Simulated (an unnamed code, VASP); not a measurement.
# BN (Qingsongite): VASP beside the unnamed code, part 2 of 3

Aim: how closely do two programs agree when they are given the same cell, functional and k mesh? The cell is taken from a series of VASP runs on this material, whose earlier steps may have relaxed, scaled or displaced it; both programs get it as it stands.

VASP 6.6.1 and the unnamed code.

So far: The structure; the unnamed code: zone-centre phonons, PBEsol.

## Step 3: VASP: zone-centre phonons, PBEsol

Level of this step: PBEsol; plane waves and PAW (N, B) (VASP).

The same cell, functional and mesh now go to VASP, with its own data sets and cutoff.

Lines of VASP's logs that name or quote its potential files are left out.

The input, INCAR:

```
SYSTEM = BN
PREC = Accurate
ENCUT = 520
EDIFF = 1E-08
NELM = 100
ISMEAR = 0
SIGMA = 0.03
LREAL = .FALSE.
ALGO = Normal
GGA = PS
NBANDS = 10
LORBIT = 11
LWAVE = .FALSE.
LCHARG = .FALSE.
KPAR = 8
IBRION = 8
LEPSILON = .TRUE.
LPEAD = .TRUE.
ISIF = 2
```

The input, POSCAR:

```
BN
1.0
    0.0000000000      1.8037906648      1.8037906648
    1.8037906648      0.0000000000      1.8037906648
    1.8037906648      1.8037906648      0.0000000000
N B
1 1
Direct
    0.7500000000      0.7500000000      0.7500000000
    0.0000000000      0.0000000000      0.0000000000
```

The input, KPOINTS:

```
Automatic mesh
0
Gamma
14 14 14
0 0 0
```

PAW data sets: N and B (PBE family, release 64).

Started as:

```bash
$ mpirun -np 8 vasp_std
```

Numbers of over 12 decimals in the logs are rounded to 6 here.

Log:

```text
[banner, memory and clock lines left out]
running    8 mpi-ranks, on    1 nodes
 distrk:  each k-point on    1 cores,    8 groups
 distr:  one band on    1 cores,    1 groups

 POSCAR found type information on POSCAR N B
 POSCAR found :  2 types and       2 ions
|                                                                             |
|           W    W    AA    RRRRR   N    N  II  N    N   GGGG   !!!           |
|           W    W   A  A   R    R  NN   N  II  NN   N  G    G  !!!           |
|           W    W  A    A  R    R  N N  N  II  N N  N  G       !!!           |
|           W WW W  AAAAAA  RRRRR   N  N N  II  N  N N  G  GGG   !            |
|           WW  WW  A    A  R   R   N   NN  II  N   NN  G    G                |
|           W    W  A    A  R    R  N    N  II  N    N   GGGG   !!!           |
|                                                                             |
|     For optimal performance we recommend to set                             |
|       NCORE = 2 up to number-of-cores-per-socket                            |
|     NCORE specifies how many cores store one orbital (NPAR=cpu/NCORE).      |
|     This setting can greatly improve the performance of VASP for DFT.       |
|     The default, NCORE=1 might be grossly inefficient on modern             |
|     multi-core architectures or massively parallel machines. Do your        |
|     Unfortunately you need to use the default for GW and RPA                |
|     calculations (for HF NCORE is supported but not extensively tested      |
|     yet).                                                                   |
|                                                                             |

|                                                                             |
|               ----> ADVICE to this user running VASP <----                  |
|                                                                             |
|     You enforced a specific xc type in the INCAR file but a different       |
|     [... a line on the potential file left out ...]
|     I HOPE YOU KNOW WHAT YOU ARE DOING!                                     |
|                                                                             |

 LDA part: xc-table for (Slater+PW92), standard interpolation
 POSCAR, INCAR and KPOINTS ok, starting setup
 FFT: planning ... GRIDC
 FFT: planning ... GRID_SOFT
 FFT: planning ... GRID
 WAVECAR not read
 entering main loop
       N       E                     dE             d eps       ncg     rms          rms(c)
DAV:   1     0.858090050548E+01    0.85809E+01   -0.50702E+03  2146   0.797E+02
DAV:   2    -0.188211752443E+02   -0.27402E+02   -0.26643E+02  2502   0.171E+02
DAV:   3    -0.193009591589E+02   -0.47978E+00   -0.47897E+00  2438   0.199E+01
DAV:   4    -0.193015855543E+02   -0.62640E-03   -0.62638E-03  2254   0.764E-01
DAV:   5    -0.193015861360E+02   -0.58170E-06   -0.58158E-06  2386   0.242E-02    0.659E+00
DAV:   6    -0.184532693706E+02    0.84832E+00   -0.27557E+00  2210   0.103E+01    0.329E+00
DAV:   7    -0.183675462622E+02    0.85723E-01   -0.10153E-01  2278   0.271E+00    0.188E+00
DAV:   8    -0.183468847033E+02    0.20662E-01   -0.35222E-02  2338   0.137E+00    0.182E-01
DAV:   9    -0.183468875916E+02   -0.28883E-05   -0.78813E-04  2244   0.256E-01    0.772E-02
DAV:  10    -0.183469050247E+02   -0.17433E-04   -0.61358E-05  2342   0.731E-02    0.129E-02
DAV:  11    -0.183469068035E+02   -0.17788E-05   -0.49279E-06  2344   0.173E-02    0.819E-03
DAV:  12    -0.183469067873E+02    0.16260E-07   -0.12540E-06  2358   0.787E-03    0.335E-04
DAV:  13    -0.183469067835E+02    0.37167E-08   -0.14279E-08  1822   0.129E-03
   1 F= -.18346907E+02 E0= -.18346907E+02  d E =-.453389E-27
 Linear response reoptimize wavefunctions to high precision
DAV:   1    -0.183469067908E+02   -0.72587E-08   -0.95337E-10  1574   0.261E-04
DAV:   2    -0.183469067908E+02   -0.23533E-10   -0.33548E-11  1138   0.756E-05
 Linear response to external field (no local field effect), progress :
  Direction:   1
       N       E                     dE             d eps       ncg     rms          rms(c)
RMM:   1    -0.143843521093E+00   -0.14384E+00   -0.45173E-01  1155   0.208E+00
RMM:   2    -0.144524879508E+00   -0.68136E-03   -0.43727E-04  1248   0.191E-01
RMM:   3    -0.144526217093E+00   -0.13376E-05   -0.78472E-07  1248   0.707E-03
RMM:   4    -0.144526218729E+00   -0.16360E-08   -0.29044E-09  1046   0.375E-04
 change of polarisation eV/A/(eV/A) component  1 :     0.289     0.123     0.032
 dielectric tensor                  component  1 :     5.456     1.902     0.495
 Linear response to external field (no local field effect), progress :
  Direction:   2
       N       E                     dE             d eps       ncg     rms          rms(c)
RMM:   1    -0.143656609245E+00   -0.14366E+00   -0.44611E-01  1169   0.205E+00
RMM:   2    -0.144234590639E+00   -0.57798E-03   -0.40910E-04  1248   0.184E-01
RMM:   3    -0.144235795694E+00   -0.12051E-05   -0.68034E-07  1248   0.655E-03
RMM:   4    -0.144235797861E+00   -0.21674E-08   -0.20208E-09  1015   0.341E-04
 change of polarisation eV/A/(eV/A) component  2 :     0.123     0.288    -0.041
 dielectric tensor                  component  2 :     1.902     5.447    -0.639
 Linear response to external field (no local field effect), progress :
  Direction:   3
[...]
RMM:   3    -0.770930290981E-01   -0.11678E-05   -0.55195E-07  1248   0.616E-03
RMM:   4    -0.770930315077E-01   -0.24095E-08   -0.15269E-09  1027   0.339E-04
 change of polarisation eV/A/(eV/A) component  3 :     0.032    -0.041     0.154
 dielectric tensor                  component  3 :     0.496    -0.640     3.377
 Linear response to external field, progress :
  Direction:   1
       N       E                     dE             d eps       ncg     rms          rms(c)
RMM:   1    -0.121359787024E+00   -0.12136E+00   -0.36967E-01  4754   0.193E+00
RMM:   2    -0.121949681341E+00   -0.58989E-03   -0.37528E-04  5136   0.179E-01    0.589E-01
RMM:   3    -0.119934467960E+00    0.20152E-02   -0.98425E-04 12719   0.238E-01    0.347E-01
RMM:   4    -0.124384436562E+00   -0.44500E-02   -0.14148E-03 15810   0.290E-01    0.392E-02
RMM:   5    -0.124962834760E+00   -0.57840E-03   -0.16521E-05 13464   0.340E-02    0.462E-03
RMM:   6    -0.124984065275E+00   -0.21231E-04   -0.59502E-08 14418   0.253E-03    0.240E-03
RMM:   7    -0.125000111691E+00   -0.16046E-04   -0.34552E-08 14168   0.192E-03    0.140E-04
RMM:   8    -0.125000499099E+00   -0.38741E-06   -0.15523E-09 11787   0.540E-05    0.417E-05
RMM:   9    -0.125000515340E+00   -0.16241E-07   -0.16497E-09 10942   0.617E-05    0.197E-06
 change of polarisation eV/A/(eV/A) component  1 :     0.235     0.041     0.025
 dielectric tensor                  component  1 :     4.616     0.637     0.384
 Linear response to external field, progress :
  Direction:   2
       N       E                     dE             d eps       ncg     rms          rms(c)
RMM:   1    -0.121359382381E+00   -0.12136E+00   -0.36966E-01  4754   0.193E+00
RMM:   2    -0.121949658689E+00   -0.59028E-03   -0.37937E-04  5136   0.179E-01    0.589E-01
RMM:   3    -0.119934481525E+00    0.20152E-02   -0.98494E-04 12718   0.238E-01    0.347E-01
RMM:   4    -0.124384568107E+00   -0.44501E-02   -0.14158E-03 15804   0.290E-01    0.392E-02
RMM:   5    -0.124962945153E+00   -0.57838E-03   -0.16529E-05 13474   0.340E-02    0.462E-03
RMM:   6    -0.124984180747E+00   -0.21236E-04   -0.58477E-08 14412   0.253E-03    0.240E-03
RMM:   7    -0.125000235212E+00   -0.16054E-04   -0.33040E-08 14159   0.192E-03    0.140E-04
RMM:   8    -0.125000618791E+00   -0.38358E-06   -0.24688E-10 11776   0.541E-05    0.421E-05
RMM:   9    -0.125000636913E+00   -0.18122E-07   -0.33195E-10 10945   0.619E-05    0.207E-06
 change of polarisation eV/A/(eV/A) component  2 :     0.027     0.235     0.029
 dielectric tensor                  component  2 :     0.412     4.616     0.452
 Linear response to external field, progress :
  Direction:   3
       N       E                     dE             d eps       ncg     rms          rms(c)
RMM:   1    -0.121359515909E+00   -0.12136E+00   -0.36966E-01  4754   0.193E+00
RMM:   2    -0.121949675901E+00   -0.59016E-03   -0.37548E-04  5136   0.179E-01    0.589E-01
RMM:   3    -0.119934491873E+00    0.20152E-02   -0.98428E-04 12717   0.238E-01    0.347E-01
RMM:   4    -0.124384563517E+00   -0.44501E-02   -0.14148E-03 15809   0.290E-01    0.392E-02
RMM:   5    -0.124962935434E+00   -0.57837E-03   -0.16521E-05 13464   0.340E-02    0.462E-03
RMM:   6    -0.124984182747E+00   -0.21247E-04   -0.59087E-08 14419   0.253E-03    0.240E-03
RMM:   7    -0.125000234216E+00   -0.16051E-04   -0.34410E-08 14164   0.192E-03    0.140E-04
RMM:   8    -0.125000619784E+00   -0.38557E-06   -0.14749E-09 11778   0.539E-05    0.420E-05
RMM:   9    -0.125000637736E+00   -0.17951E-07   -0.15674E-09 10955   0.618E-05    0.205E-06
 change of polarisation eV/A/(eV/A) component  3 :     0.023     0.043     0.235
 dielectric tensor                  component  3 :     0.354     0.666     4.616
 Linear response DOF=           2
 Linear response progress:
  Degree of freedom:   1/  2
       N       E                     dE             d eps       ncg     rms          rms(c)
RMM:   1    -0.231079902806E+00   -0.23108E+00    0.12117E-01 17571   0.329E+00
RMM:   2    -0.226588049711E+00    0.44919E-02   -0.26251E-03 13118   0.512E-01    0.219E-01
RMM:   3    -0.227557062994E+00   -0.96901E-03   -0.40126E-04 12747   0.153E-01    0.118E-01
RMM:   4    -0.229491247800E+00   -0.19342E-02   -0.36560E-04 12389   0.148E-01    0.227E-02
RMM:   5    -0.229526525248E+00   -0.35277E-04   -0.11844E-05 14200   0.269E-02    0.111E-03
RMM:   6    -0.229533008704E+00   -0.64835E-05   -0.48006E-07 13934   0.132E-03    0.507E-04
RMM:   7    -0.229529377959E+00    0.36307E-05   -0.33445E-08 14362   0.519E-04    0.483E-05
RMM:   8    -0.229529356556E+00    0.21403E-07    0.16156E-07 14030   0.410E-05    0.224E-05
RMM:   9    -0.229529255682E+00    0.10087E-06    0.16871E-07 14737   0.337E-05    0.178E-06
RMM:  10    -0.229529259261E+00   -0.35793E-08    0.16362E-07 12951   0.105E-05    0.703E-07
RMM:  11    -0.229529264990E+00   -0.57289E-08    0.14865E-07 10966   0.101E-05    0.625E-08
 first order change of Fermi-energy   0.15560E-03
 force on displaced ion       1 direction 1 : -24.764   0.000   0.000
 Born effective charge ion    1 direction 1 :  -1.892   0.000   0.000
 Linear response progress:
  Degree of freedom:   2/  2
       N       E                     dE             d eps       ncg     rms          rms(c)
RMM:   1    -0.407163390445E-01   -0.40716E-01   -0.22843E-02 21499   0.138E+00
RMM:   2    -0.356563686614E-01    0.50600E-02   -0.99887E-05 13174   0.293E-01    0.138E-01
RMM:   3    -0.356893350663E-01   -0.32966E-04    0.70994E-05 13762   0.716E-02    0.781E-02
RMM:   4    -0.359461422109E-01   -0.25681E-03    0.56338E-06 13741   0.817E-02    0.758E-03
RMM:   5    -0.359424434431E-01    0.36988E-05    0.21201E-05 14070   0.826E-03    0.105E-03
RMM:   6    -0.359416464149E-01    0.79703E-06   -0.37745E-06 14135   0.750E-04    0.409E-04
RMM:   7    -0.359393687739E-01    0.22776E-05   -0.58898E-06 14325   0.508E-04    0.540E-05
RMM:   8    -0.359394001199E-01   -0.31346E-07   -0.54702E-06 14402   0.457E-05    0.953E-06
RMM:   9    -0.359393368688E-01    0.63251E-07   -0.53617E-06 14798   0.167E-05    0.146E-06
RMM:  10    -0.359393048454E-01    0.32023E-07   -0.50203E-06 11760   0.857E-06    0.365E-07
RMM:  11    -0.359392988655E-01    0.59799E-08   -0.49826E-06  7965   0.800E-06    0.386E-08
 first order change of Fermi-energy  -0.41822E-05
 force on displaced ion       2 direction 1 : -24.767   0.000   0.000
 Born effective charge ion    2 direction 1 :   1.892   0.000   0.000
 Born effective charges drift removed
 Linear response finished
```

Parts of OUTCAR (step 3):

```text
ion  position               nearest neighbor table
   1  0.750  0.750  0.750-   2 1.56   2 1.56   2 1.56   2 1.56
   2  0.000  0.000  0.000-   1 1.56   1 1.56   1 1.56   1 1.56

  LATTYP: Found a face centered cubic cell.
 ALAT       =     3.6075813296

 Subroutine GETGRP returns: Found 24 space group operations
 (whereof 24 operations were pure point group operations)

The static configuration has the point symmetry T_d .

 Found    104 irreducible k-points:

   k-points           NKPTS =    104   k-points in BZ     NKDIM =    104   number of bands    NBANDS=     10

   dimension x,y,z NGX =    20 NGY =   20 NGZ =   20
   dimension x,y,z NGXF=    40 NGYF=   40 NGZF=   40

   ENCUT  =  520.0 eV  38.22 Ry    6.18 a.u.   4.74  4.74  4.74*2*pi/ulx,y,z

   NELECT =       8.0000    total number of electrons

 k-points in reciprocal lattice and weights: Automatic mesh
   0.00000000  0.00000000  0.00000000       0.000
   0.07142857  0.00000000  0.00000000       0.003
   0.14285714  0.00000000  0.00000000       0.003
   0.21428571  0.00000000  0.00000000       0.003
   0.28571429  0.00000000  0.00000000       0.003
   0.35714286  0.00000000  0.00000000       0.003
   0.42857143  0.00000000  0.00000000       0.003
   0.50000000  0.00000000  0.00000000       0.001
   0.07142857  0.07142857  0.00000000       0.002
[...]
-0.28571429  0.42857143  0.21428571       0.009
  -0.28571429  0.50000000  0.21428571       0.004

 average (electrostatic) potential at core
       1 -60.3265       2 -24.4076

  Total        0.0006358      0.0006358      0.0006358      0.0000000      0.0000000      0.0000000
  in kB        0.0867850      0.0867850      0.0867850      0.0000000      0.0000000      0.0000000
  external PRESSURE =       0.0867850 kB  Pullay stress =       0.0000000 kB

  energy-cutoff  :      520.00
  volume of cell :       11.74
      direct lattice vectors                 reciprocal lattice vectors
     0.000000000  1.803790665  1.803790665    -0.277194028  0.277194028  0.277194028
     1.803790665  0.000000000  1.803790665     0.277194028 -0.277194028  0.277194028
     1.803790665  1.803790665  0.000000000     0.277194028  0.277194028 -0.277194028

 POSITION                                       TOTAL-FORCE (eV/Angst)
 -----------------------------------------------------------------------------------
      2.70569      2.70569      2.70569        -0.000000     -0.000000     -0.000000
      0.00000      0.00000      0.00000         0.000000      0.000000      0.000000
 -----------------------------------------------------------------------------------
    total drift:                               -0.000000     -0.000000     -0.000000

 MACROSCOPIC STATIC DIELECTRIC TENSOR (including local field effects in DFT)
 ------------------------------------------------------
           4.615937     0.000000    -0.000000
          -0.000000     4.615937    -0.000000
          -0.000000     0.000000     4.615937
 ------------------------------------------------------

 PIEZOELECTRIC TENSOR (including local field effects)  for field in x, y, z        (C/m^2)
          XX          YY          ZZ          XY          YZ          ZX
  --------------------------------------------------------------------------------
  x     0.00000    -0.00000    -0.00000     0.00000     1.02104     0.00000
  y     0.00000    -0.00000    -0.00000     0.00000     0.00000     1.02104
  z    -0.00000    -0.00000    -0.00000     1.02104     0.00000     0.00000

 BORN EFFECTIVE CHARGES (including local field effects) (in |e|, cummulative output)
 ---------------------------------------------------------------------------------
 ion    1
    1    -1.89210     0.00000     0.00000
    2     0.00000    -1.89210     0.00000
    3     0.00000     0.00000    -1.89210
 ion    2
    1     1.89210     0.00000     0.00000
    2     0.00000     1.89210     0.00000
    3     0.00000     0.00000     1.89210

 Eigenvectors and eigenvalues of the dynamical matrix
 ----------------------------------------------------

   1 f  =   31.498606 THz   197.911578 2PiTHz 1050.680401 cm-1   130.267709 meV
             X         Y         Z           dx          dy          dz
      2.705686  2.705686  2.705686    -0.660064    0.000000    0.000000
      0.000000  0.000000  0.000000     0.751209    0.000000    0.000000

   2 f  =   31.498606 THz   197.911578 2PiTHz 1050.680401 cm-1   130.267709 meV
             X         Y         Z           dx          dy          dz
      2.705686  2.705686  2.705686     0.000000    0.660064    0.000000
      0.000000  0.000000  0.000000     0.000000   -0.751209    0.000000

   3 f  =   31.498606 THz   197.911578 2PiTHz 1050.680401 cm-1   130.267709 meV
             X         Y         Z           dx          dy          dz
      2.705686  2.705686  2.705686     0.000000    0.000000   -0.660064
      0.000000  0.000000  0.000000     0.000000    0.000000    0.751209

   4 f/i=    0.001011 THz     0.006352 2PiTHz    0.033720 cm-1     0.004181 meV
             X         Y         Z           dx          dy          dz
      2.705686  2.705686  2.705686     0.000000   -0.751209    0.000000
      0.000000  0.000000  0.000000     0.000000   -0.660064    0.000000

   5 f/i=    0.001011 THz     0.006352 2PiTHz    0.033720 cm-1     0.004181 meV
             X         Y         Z           dx          dy          dz
      2.705686  2.705686  2.705686     0.000000    0.000000    0.751209
      0.000000  0.000000  0.000000     0.000000    0.000000    0.660064

   6 f/i=    0.001011 THz     0.006352 2PiTHz    0.033720 cm-1     0.004181 meV
             X         Y         Z           dx          dy          dz
      2.705686  2.705686  2.705686    -0.751209    0.000000    0.000000
      0.000000  0.000000  0.000000    -0.660064    0.000000    0.000000

 MACROSCOPIC STATIC DIELECTRIC TENSOR IONIC CONTRIBUTION
 ------------------------------------------------------
           2.228573     0.000000     0.000000
           0.000000     2.228573     0.000000
           0.000000     0.000000     2.228573
 ------------------------------------------------------

 ELASTIC MODULI CONTR FROM IONIC RELAXATION (kBar)
 Direction    XX          YY          ZZ          XY          YZ          ZX
 --------------------------------------------------------------------------------
 XX           0.0000      0.0000      0.0000      0.0000      0.0000      0.0000
 YY           0.0000      0.0000      0.0000      0.0000      0.0000      0.0000
 ZZ           0.0000      0.0000      0.0000      0.0000      0.0000      0.0000
 XY           0.0000      0.0000      0.0000    -35.9991      0.0000      0.0000
 YZ           0.0000      0.0000      0.0000      0.0000    -35.9991      0.0000
 ZX           0.0000      0.0000      0.0000      0.0000      0.0000    -35.9991
 --------------------------------------------------------------------------------

 PIEZOELECTRIC TENSOR IONIC CONTR  for field in x, y, z        (C/m^2)
          XX          YY          ZZ          XY          YZ          ZX
  --------------------------------------------------------------------------------
  x     0.00000     0.00000     0.00000     0.00000    -0.26652     0.00000
  y     0.00000     0.00000     0.00000     0.00000     0.00000    -0.26652
  z     0.00000     0.00000     0.00000    -0.26652     0.00000     0.00000
```

Energies printed during the response cycles are not total energies of the cell.

## Step 4: Side by side

Known differences besides the potentials themselves: the cutoff is 420 eV in the unnamed code and 520 eV in VASP; the unnamed code makes its cores anew for this functional, VASP keeps those of its PBE data sets; VASP leaves aspherical gradient terms in its spheres out (LASPH is not set), the unnamed code keeps them. Total energies have different zeros and are not compared.

Compared:

| quantity | unnamed code | VASP | difference |
| --- | --- | --- | --- |
| ε∞ xx | 4.63 | 4.62 | +0.38 % |
| ε∞ yy | 4.63 | 4.62 | +0.38 % |
| ε∞ zz | 4.63 | 4.62 | +0.38 % |
| Born charge of N1 (mean of the diagonal) (e) | -1.90 | -1.89 | -0.01 |
| Born charge of B2 (mean of the diagonal) (e) | 1.90 | 1.89 | +0.01 |
| optical mode 1 to 3 (cm⁻¹) | 1044.5 | 1050.7 | -0.59 % |

Modes are paired by rising frequency and degeneracy, not by their patterns, so a pair may still set unlike modes beside each other.

(Part 2 of 3 ends here.)

[Lines on the potential files, build, host, timing and source positions are cut from VASP's logs without a mark.]

[Logs are printed without paths, hosts, clocks, repeated set-up lines and the standing remarks that a program may print on its own settings, such as how far it seeks lower states.]

[Hosts, paths, dates, database ids (printed as entryN), source tags and the programs' standing remarks are cut or masked in the printed files.]
